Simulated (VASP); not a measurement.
A run of VASP 6.6.1:

File INCAR:

```
PREC = Accurate
ENCUT = 520
EDIFF = 1E-6
ISMEAR = 0
SIGMA = 0.1
LREAL = False
LASPH = True
NELM = 100
ALGO = Normal
ISIF = 2
LWAVE = False
LCHARG = False
GGA = PE
NBANDS = 32
```

File KPOINTS:

```
regular mesh
0
Gamma
  4 4 4
```

Contents of POSCAR:

```
Sc3InB
1.0
    4.6956054639      0.0000000000      0.0000000000
    0.0000000000      4.6956054639      0.0000000000
    0.0000000000      0.0000000000      4.6956054639
Sc In B
3 1 1
Direct
    0.0000000000      0.5000000000      0.5000000000
    0.5000000000      0.0000000000      0.5000000000
    0.5000000000      0.5000000000      0.0000000000
    0.0000000000      0.0000000000      0.0000000000
    0.5000000000      0.5000000000      0.5000000000
```

Potentials or basis: VASP PAW PBE potentials, release 64 (Sc_sv, In_d, B).

Launch:

```sh
$ cat potpaw_PBE.64/Sc_sv/POTCAR potpaw_PBE.64/In_d/POTCAR potpaw_PBE.64/B/POTCAR > POTCAR
$ mpirun -np 1 vasp_std > vasp.out
```

Hardware: 1 thread of Intel(R) Xeon(R) Platinum 8488C (Sapphire Rapids) (shared host).

Question: How long does it take, and how much memory?

Answer: It took 22 s on 1 thread of Intel(R) Xeon(R) Platinum 8488C (Sapphire Rapids) (shared host), peak memory 0.2 GiB. Counts: scf iterations 13, k points 10.
